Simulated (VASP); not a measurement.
# CrAuS2 (R-3m) in VASP: further runs

The runs below take CrAuS2 through single point, with PBEsol+U.

All numbers are computed with VASP 6.6.1; they aren't measurements. Logs are shortened: lines on timing, memory, paths and dates and some standing lists are left out, and cuts for length are marked.

## 1. The cell of the first run

The structure is trigonal, space group R-3m (No. 166). The conventional cell has a = 3.541 Å, b = 3.541 Å, c = 21.324 Å, α = 90.00°, β = 90.00°, γ = 120.00°. Within 3.0 Å of Au (site symmetry -3m) lie 2 S at 2.30 Å. Cr (site symmetry -3m) has 6 S at 2.40 Å within 3.2 Å. Within 3.0 Å of S (site symmetry 3m) lie 1 Au at 2.30 Å and 3 Cr at 2.40 Å.

## 2. Single point, PBEsol+U, collinear spin, ferromagnetic start

Input file INCAR:

```
ALGO = Normal
EDIFF = 1E-6
ENCUT = 600
GGA = PS
GGA_COMPAT = False
ISIF = 2
ISMEAR = 0
ISPIN = 2
LASPH = True
LCHARG = False
LDAU = True
LDAUJ = 0 0.9 0
LDAUL = -1 2 -1
LDAUPRINT = 1
LDAUTYPE = 1
LDAUU = 0 2 0
LMAXMIX = 4
LORBIT = 11
LREAL = False
LWAVE = False
MAGMOM = 0 3 0 0
NBANDS = 34
NELM = 200
PREC = Accurate
SIGMA = 0.05
```

Input file KPOINTS:

```
k-points
0
Gamma
  6 6 6
```

Input file POSCAR:

```
CrAuS2
1.0
    1.7706211400      1.0222685900      7.1080342100
   -1.7706211400      1.0222685900      7.1080342100
    0.0000000000     -2.0445371800      7.1080342100
Au Cr S
1 1 2
Direct
    0.0000000000      0.0000000000      0.0000000000
    0.5000000000      0.5000000000      0.5000000000
    0.8923184600      0.8923184600      0.8923184600
    0.1076815400      0.1076815400      0.1076815400
```

Potentials or basis: VASP PAW PBE potentials, release 64 (Au_sv_GW, Cr_sv, S).

Launch:

```bash
cat potpaw_PBE.64/Au_sv_GW/POTCAR potpaw_PBE.64/Cr_sv/POTCAR potpaw_PBE.64/S/POTCAR > POTCAR
mpirun -np 1 vasp_std > vasp.out
```

OUTCAR:

```text
EDIFF = 1E-6
   ENCUT = 600
   GGA = PS
   ISIF = 2
   ISMEAR = 0
   ISPIN = 2
   LASPH = True
   LORBIT = 11
   LREAL = False
   NELM = 200
   PREC = Accurate

 ion  position               nearest neighbor table
   1  0.000  0.000  0.000-   3 2.30   4 2.30
   2  0.500  0.500  0.500-   4 2.40   3 2.40   4 2.40   4 2.40   3 2.40   3 2.40
   3  0.892  0.892  0.892-   1 2.30   2 2.40   2 2.40   2 2.40
   4  0.108  0.108  0.108-   1 2.30   2 2.40   2 2.40   2 2.40

  LATTYP: Found a trigonal (rhomboedric) cell.
 ALAT       =     7.3962343542
 COS(alpha) =     0.8853801179

  Lattice vectors:

 A1 = (   1.7706211400,   1.0222685900,   7.1080342100)
 A2 = (  -1.7706211400,   1.0222685900,   7.1080342100)
 A3 = (   0.0000000000,  -2.0445371800,   7.1080342100)

Analysis of symmetry for initial positions (statically):
=====================================================================
 Subroutine PRICEL returns:
 Original cell was already a primitive cell.

 Routine SETGRP: Setting up the symmetry group for a
 trigonal (rhombohedral) supercell.

 Subroutine GETGRP returns: Found 12 space group operations
 (whereof 12 operations were pure point group operations)
 out of a pool of 12 trial point group operations.

The static configuration has the point symmetry D_3d.

Analysis of symmetry for dynamics (positions and initial velocities):
=====================================================================
 Subroutine PRICEL returns:
 Original cell was already a primitive cell.

 Routine SETGRP: Setting up the symmetry group for a
 trigonal (rhombohedral) supercell.

 Subroutine GETGRP returns: Found 12 space group operations
 (whereof 12 operations were pure point group operations)
 out of a pool of 12 trial point group operations.

The dynamic configuration has the point symmetry D_3d.

Analysis of structural, dynamic, and magnetic symmetry:
=====================================================================
 Subroutine PRICEL returns:
 Original cell was already a primitive cell.

 Routine SETGRP: Setting up the symmetry group for a
 trigonal (rhombohedral) supercell.

 Subroutine GETGRP returns: Found 12 space group operations
 (whereof 12 operations were pure point group operations)
 out of a pool of 12 trial point group operations.

The overall configuration has the point symmetry D_3d.

 Subroutine INISYM returns: Found 12 space group operations
 (whereof 12 operations are pure point group operations),
 and found     1 'primitive' translations

----------------------------------------------------------------------------------------

                                     Primitive cell

  volume of cell :      77.1954

  direct lattice vectors                    reciprocal lattice vectors
     1.770621140  1.022268590  7.108034210     0.282386779  0.163036083  0.046895291
    -1.770621140  1.022268590  7.108034210    -0.282386779  0.163036083  0.046895291
     0.000000000 -2.044537180  7.108034210     0.000000000 -0.326072166  0.046895291

  length of vectors
     7.396234354  7.396234354  7.396234353     0.329427117  0.329427117  0.329427117

  position of ions in fractional coordinates (direct lattice)
     0.000000000  0.000000000  0.000000000
     0.500000000  0.500000000  0.500000000
     0.892318460  0.892318460  0.892318460
     0.107681540  0.107681540  0.107681540

  ion indices of the primitive-cell ions
   primitive index   ion index
                 1           1
                 2           2
[... 81 lines left out ...]
   ISYM   =      2    0-nonsym 1-usesym 2-fastsym
   POTIM  = 0.5000    time-step for ionic-motion
   TEBEG  =    0.0;   TEEND  =   0.0 temperature during run
   PSTRESS=    0.0 pullay stress
   NELECT =      45.0000    total number of electrons
   NUPDOWN=      -1.0000    fix difference up-down
   EMIN   =  10.00;   EMAX   =-10.00  energy-range for DOS
   EFERMI =   0.00;   METHOD = LEGACY
   ISMEAR =     0;   SIGMA  =   0.05  broadening in eV -4-tet -1-fermi 0-gaus
   EFERMI_NEDOS =   21; number of points for ismear=-14 and -15
   IALGO  =     38    algorithm
   IMIX   =      4    mixing-type and parameters
     AMIX     =   0.40;   BMIX     =  1.00
     AMIX_MAG =   1.60;   BMIX_MAG =  1.00
  volume/ion in A,a.u.               =      19.30       130.24
  Fermi-wavevector in a.u.,A,eV,Ry     =   1.367567  2.584326 25.446143  1.870239
  Thomas-Fermi vector in A             =   2.493608
   LORBIT       =     11    0 simple, 1 ext, 2 COOP (PROOUT), +10 PAW based schemes
 LDA+U is selected, type is set to LDAUTYPE =  1
   angular momentum for each species LDAUL =    -1    2   -1
   U (eV)           for each species LDAUU =   0.0  2.0  0.0
   J (eV)           for each species LDAUJ =   0.0  0.9  0.0
   GGA     = PS    functional components
   LHFCALC =     F    Hartree Fock is set to
   AEXX    =    0.0000 exact exchange contribution
   IVDW    =     0    specifies the selected vdW correction
   LEPSILON=     F    determine dielectric tensor
   LRPA    =     F    only Hartree local field effects (RPA)
 spin polarized calculation
 Gauss-broadening in eV      SIGMA  =   0.05
  energy-cutoff  :      600.00
  volume of cell :       77.20
 maximum number of plane-waves:      2594
   NGX = 29   NGY = 29   NGZ = 29

atom =   2  type =  2  l = 2

 onsite density matrix

spin component  1

  0.6644 -0.0000  0.0000  0.2358  0.0000
 -0.0000  0.4614 -0.0000 -0.0000  0.2358
  0.0000 -0.0000  0.8209 -0.0000 -0.0000
  0.2358 -0.0000 -0.0000  0.4614  0.0000
  0.0000  0.2358 -0.0000  0.0000  0.6644

spin component  2

  0.0867  0.0000  0.0000 -0.0778  0.0000
  0.0000  0.1540  0.0000  0.0000 -0.0778
  0.0000  0.0000  0.0204 -0.0000 -0.0000
 -0.0778  0.0000 -0.0000  0.1540  0.0000
  0.0000 -0.0778 -0.0000  0.0000  0.0867

 occupancies and eigenvectors

  o =  0.0204  v =  0.0000  0.0000  0.0000  0.0000  0.0000  0.0000 -0.0000 -1.0000  0.0000 -0.0000      0.0000  0.0000  0.0000  0.0000  0.0000  0.0000  0.0000  0.0000  0.0000  0.0000
  o =  0.0356  v =  0.0000  0.0000  0.0000  0.0000  0.0000  0.0000 -0.5491  0.0000  0.0000 -0.8358      0.0000  0.0000  0.0000  0.0000  0.0000  0.0000  0.0000  0.0000  0.0000  0.0000
  o =  0.0356  v =  0.0000  0.0000  0.0000  0.0000  0.0000 -0.8358  0.0000  0.0000 -0.5491  0.0000      0.0000  0.0000  0.0000  0.0000  0.0000  0.0000  0.0000  0.0000  0.0000  0.0000
  o =  0.2051  v =  0.0000  0.0000  0.0000  0.0000  0.0000  0.0000  0.8358  0.0000  0.0000 -0.5491      0.0000  0.0000  0.0000  0.0000  0.0000  0.0000  0.0000  0.0000  0.0000  0.0000
  o =  0.2051  v =  0.0000  0.0000  0.0000  0.0000  0.0000 -0.5491  0.0000 -0.0000  0.8358 -0.0000      0.0000  0.0000  0.0000  0.0000  0.0000  0.0000  0.0000  0.0000  0.0000  0.0000
  o =  0.3062  v =  0.0000 -0.8353  0.0000  0.0000  0.5499  0.0000  0.0000  0.0000  0.0000  0.0000      0.0000  0.0000  0.0000  0.0000  0.0000  0.0000  0.0000  0.0000  0.0000  0.0000
  o =  0.3062  v =  0.5499  0.0000 -0.0000 -0.8353 -0.0000  0.0000  0.0000  0.0000  0.0000  0.0000      0.0000  0.0000  0.0000  0.0000  0.0000  0.0000  0.0000  0.0000  0.0000  0.0000
  o =  0.8197  v =  0.0000 -0.5499 -0.0000  0.0000 -0.8353  0.0000  0.0000  0.0000  0.0000  0.0000      0.0000  0.0000  0.0000  0.0000  0.0000  0.0000  0.0000  0.0000  0.0000  0.0000
  o =  0.8197  v = -0.8353  0.0000 -0.0000 -0.5499 -0.0000  0.0000  0.0000  0.0000  0.0000  0.0000      0.0000  0.0000  0.0000  0.0000  0.0000  0.0000  0.0000  0.0000  0.0000  0.0000
  o =  0.8209  v =  0.0000  0.0000 -1.0000  0.0000  0.0000  0.0000  0.0000  0.0000  0.0000  0.0000      0.0000  0.0000  0.0000  0.0000  0.0000  0.0000  0.0000  0.0000  0.0000  0.0000

 number of electron      44.9999996 magnetization       2.9998420

 Free energy of the ion-electron system (eV)
  ---------------------------------------------------
  ext. energy  EPLUGINS =         0.00000000
  ---------------------------------------------------
  free energy    TOTEN  =       -23.79077321 eV

  energy without entropy =      -23.79077321  energy(sigma->0) =      -23.79077321

 E-fermi :   5.8752     XC(G=0): -10.7351

 val. band max:        5.6735212544   @ k =   0.5000   0.5000   0.5000
 cond. band min:       6.4819828988   @ k =   0.0000   0.0000   0.0000
 fundamental gap:      0.8084616444
 Fermi energy:         5.8751750792

 spin component 1

 k-point     1 :       0.0000    0.0000    0.0000
  band No.  band energies     occupation
      1     -99.2575      1.00000
      2     -66.8865      1.00000
      3     -50.8842      1.00000
      4     -50.3590      1.00000
      5     -50.3590      1.00000
      6     -38.3347      1.00000
[... 1769 lines left out ...]
     33      15.8764      0.00000
     34      16.7590      0.00000

 [... further k-points ...]

------------------------ aborting loop because EDIFF is reached ----------------------------------------

  FORCE on cell =-STRESS in cart. coord.  units (eV):
  Direction    XX          YY          ZZ          XY          YZ          ZX
  --------------------------------------------------------------------------------------
  -------------------------------------------------------------------------------------
  Total       -1.5133896     -1.5133896     -1.8547794     -0.0000000      0.0000000      0.0000000
  in kB      -31.4101422    -31.4101421    -38.4956287     -0.0000000      0.0000000      0.0000000
  external PRESSURE =     -33.7719710 kB  Pullay stress =       0.0000000 kB

 VOLUME and BASIS-vectors are now :
 -----------------------------------------------------------------------------
  energy-cutoff  :      600.00
  volume of cell :       77.20
      direct lattice vectors                 reciprocal lattice vectors
     1.770621140  1.022268590  7.108034210     0.282386779  0.163036083  0.046895291
    -1.770621140  1.022268590  7.108034210    -0.282386779  0.163036083  0.046895291
     0.000000000 -2.044537180  7.108034210     0.000000000 -0.326072166  0.046895291

 POSITION                                       TOTAL-FORCE (eV/Angst)
 -----------------------------------------------------------------------------------
      0.00000      0.00000      0.00000        -0.000000      0.000000      0.000000
      0.00000      0.00000     10.66205         0.000000      0.000000      0.000000
      0.00000      0.00000     19.02789        -0.000000     -0.000000     -0.141863
      0.00000      0.00000      2.29621        -0.000000      0.000000      0.141863
 -----------------------------------------------------------------------------------
    total drift:                               -0.000000      0.000000      0.000000

  FREE ENERGIE OF THE ION-ELECTRON SYSTEM (eV)
  ---------------------------------------------------
  free  energy   TOTEN  =       -23.7907732133 eV

  energy  without entropy=      -23.7907732133  energy(sigma->0) =      -23.79077321

 total charge

# of ion       s       p       d       f       tot
--------------------------------------------------
    1        2.363   6.268   8.439   0.014  17.083
    2        2.124   5.995   3.550   0.000  11.669
    3        1.312   2.396   0.000   0.000   3.708
    4        1.312   2.396   0.000   0.000   3.708
--------------------------------------------------
tot          7.112  17.054  11.989   0.014  36.168

 magnetization (x)

# of ion       s       p       d       f       tot
--------------------------------------------------
    1        0.012   0.007  -0.008   0.000   0.012
    2        0.020   0.014   2.559   0.000   2.593
    3       -0.004  -0.033   0.000   0.000  -0.037
    4       -0.004  -0.033   0.000   0.000  -0.037
--------------------------------------------------
tot          0.024  -0.045   2.551   0.000   2.531
```

It took 7.4 min on 1 thread of Intel Xeon 6975P-C (Granite Rapids), shared host; peak memory 0.73 GiB.

Results:

- Free energy: -23.7908 eV
- Pressure: -3.4 GPa
- Largest force: 0.142 eV/Å
- Band gap on the k mesh: 0.81 eV (least direct gap 1.54 eV)
- Net moment: 3.00 μB per cell
- Site moments: Au +0.01; Cr +2.59; S -0.04 μB
- Valence electrons inside the program's atomic spheres: Au 17.08; Cr 11.67; S 3.71

Forces in eV/Å, atoms in the order of the input:
```
Au   0.000  0.000  0.000
Cr   0.000  0.000  0.000
S    0.000  0.000 -0.142
S    0.000  0.000  0.142
```

Stress tensor (GPa, compression positive):
```
-3.14  0.00  0.00
 0.00 -3.14  0.00
 0.00  0.00 -3.85
```

Eigenvalues of the final occupation matrices:
```csv
site,spin,trace,eigenvalues
site 2 d,1,3.07,0.31 0.31 0.82 0.82 0.82
site 2 d,2,0.50,0.02 0.04 0.04 0.21 0.21
```

Caveat: the cell stands under tension; the PAW data sets were made with another functional, which shifts forces and pressure a little; spin-orbit coupling is left out, which moves the levels of the heavy elements; a cell with one magnetic atom can't hold antiferromagnetic order, which such compounds often take.

(Part 1 of 2 ends here.)
